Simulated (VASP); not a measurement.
A run of VASP 6.6.1 is set up as follows.

Contents of POSCAR:

```
La3Mg
1.0
    5.1390950000      0.0000000000      0.0000000000
    0.0000000000      5.1390950000      0.0000000000
    0.0000000000      0.0000000000      5.1390950000
La Mg
3 1
Direct
    0.5030462436      0.4983002498     -0.0012825870
    0.5018723112     -0.0032558329      0.5011600946
    0.0023554503      0.4965321404      0.4979113802
    0.0018752444     -0.0019828058     -0.0007287518
```

Contents of INCAR.step1:

```
SYSTEM = La3Mg
PREC     = Accurate       ! precision mode
ENCUT    = 520            ! plane-wave cutoff, eV
ISMEAR   = -1             ! smearing method
SIGMA    = 0.1            ! smearing width, eV
LREAL    = .FALSE.        ! projectors in reciprocal space
LASPH    = .TRUE.         ! aspherical terms in the spheres
NELM     = 100            ! most SCF steps
NBANDS   = 26             ! bands
GGA      = PE             ! functional
ALGO     = Normal         ! electronic algorithm
EDIFF    = 1E-4           ! SCF threshold, eV
LWAVE    = .TRUE.         ! write WAVECAR
LCHARG   = .FALSE.        ! write CHGCAR
```

The input INCAR.step2:

```
SYSTEM = La3Mg
PREC     = Accurate       ! precision mode
ENCUT    = 520            ! plane-wave cutoff, eV
EDIFF    = 1E-6           ! SCF threshold, eV
ISMEAR   = -1             ! smearing method
SIGMA    = 0.1            ! smearing width, eV
LREAL    = .FALSE.        ! projectors in reciprocal space
LASPH    = .TRUE.         ! aspherical terms in the spheres
NELM     = 100            ! most SCF steps
ALGO     = Normal         ! electronic algorithm
ISIF     = 2              ! what is computed and relaxed
LWAVE    = .FALSE.        ! write WAVECAR
LCHARG   = .FALSE.        ! write CHGCAR
METAGGA  = R2SCAN         ! meta-GGA
LMIXTAU  = .TRUE.       
NBANDS   = 26             ! bands
ISTART   = 1
```

Contents of KPOINTS:

```
regular mesh
0
G
  3 3 3
  0 0 0
```

Potentials or basis: VASP PAW PBE potentials, release 64 (La, Mg).

Launch:

```console
$ cat potpaw_PBE.64/La/POTCAR potpaw_PBE.64/Mg/POTCAR > POTCAR
$ cp INCAR.step1 INCAR
$ mpirun -np 1 vasp_std > vasp.out
$ cp INCAR.step2 INCAR
$ mpirun -np 1 vasp_std > vasp.out
```

Problem. Predict the band gap on the k mesh.

Solution. Zero (an odd number of electrons leaves a band half filled).

Problem. What does it give for the largest force?

Solution. 0.020 eV/Å.

Problem. What does it give for the pressure?

Solution. 0.0 GPa.

Forces on the atoms (eV/Å):
```
La  -0.008 -0.006  0.009
La   0.001  0.008 -0.018
La   0.000  0.007  0.008
Mg   0.007 -0.009  0.002
```

Caveat: the k points lie up to 0.41 Å⁻¹ apart, so energies, pressures and gaps hold an error of the mesh; the PAW data sets were made with another functional, which shifts forces and pressure a little; spin-orbit coupling is left out, which moves the levels of the heavy elements.

The r2SCAN single point behind this (4 atoms in its input) needed 4.3 min of wall time on one MPI rank of Intel Xeon 6975P-C. The host was shared with other jobs, which can slow a run.
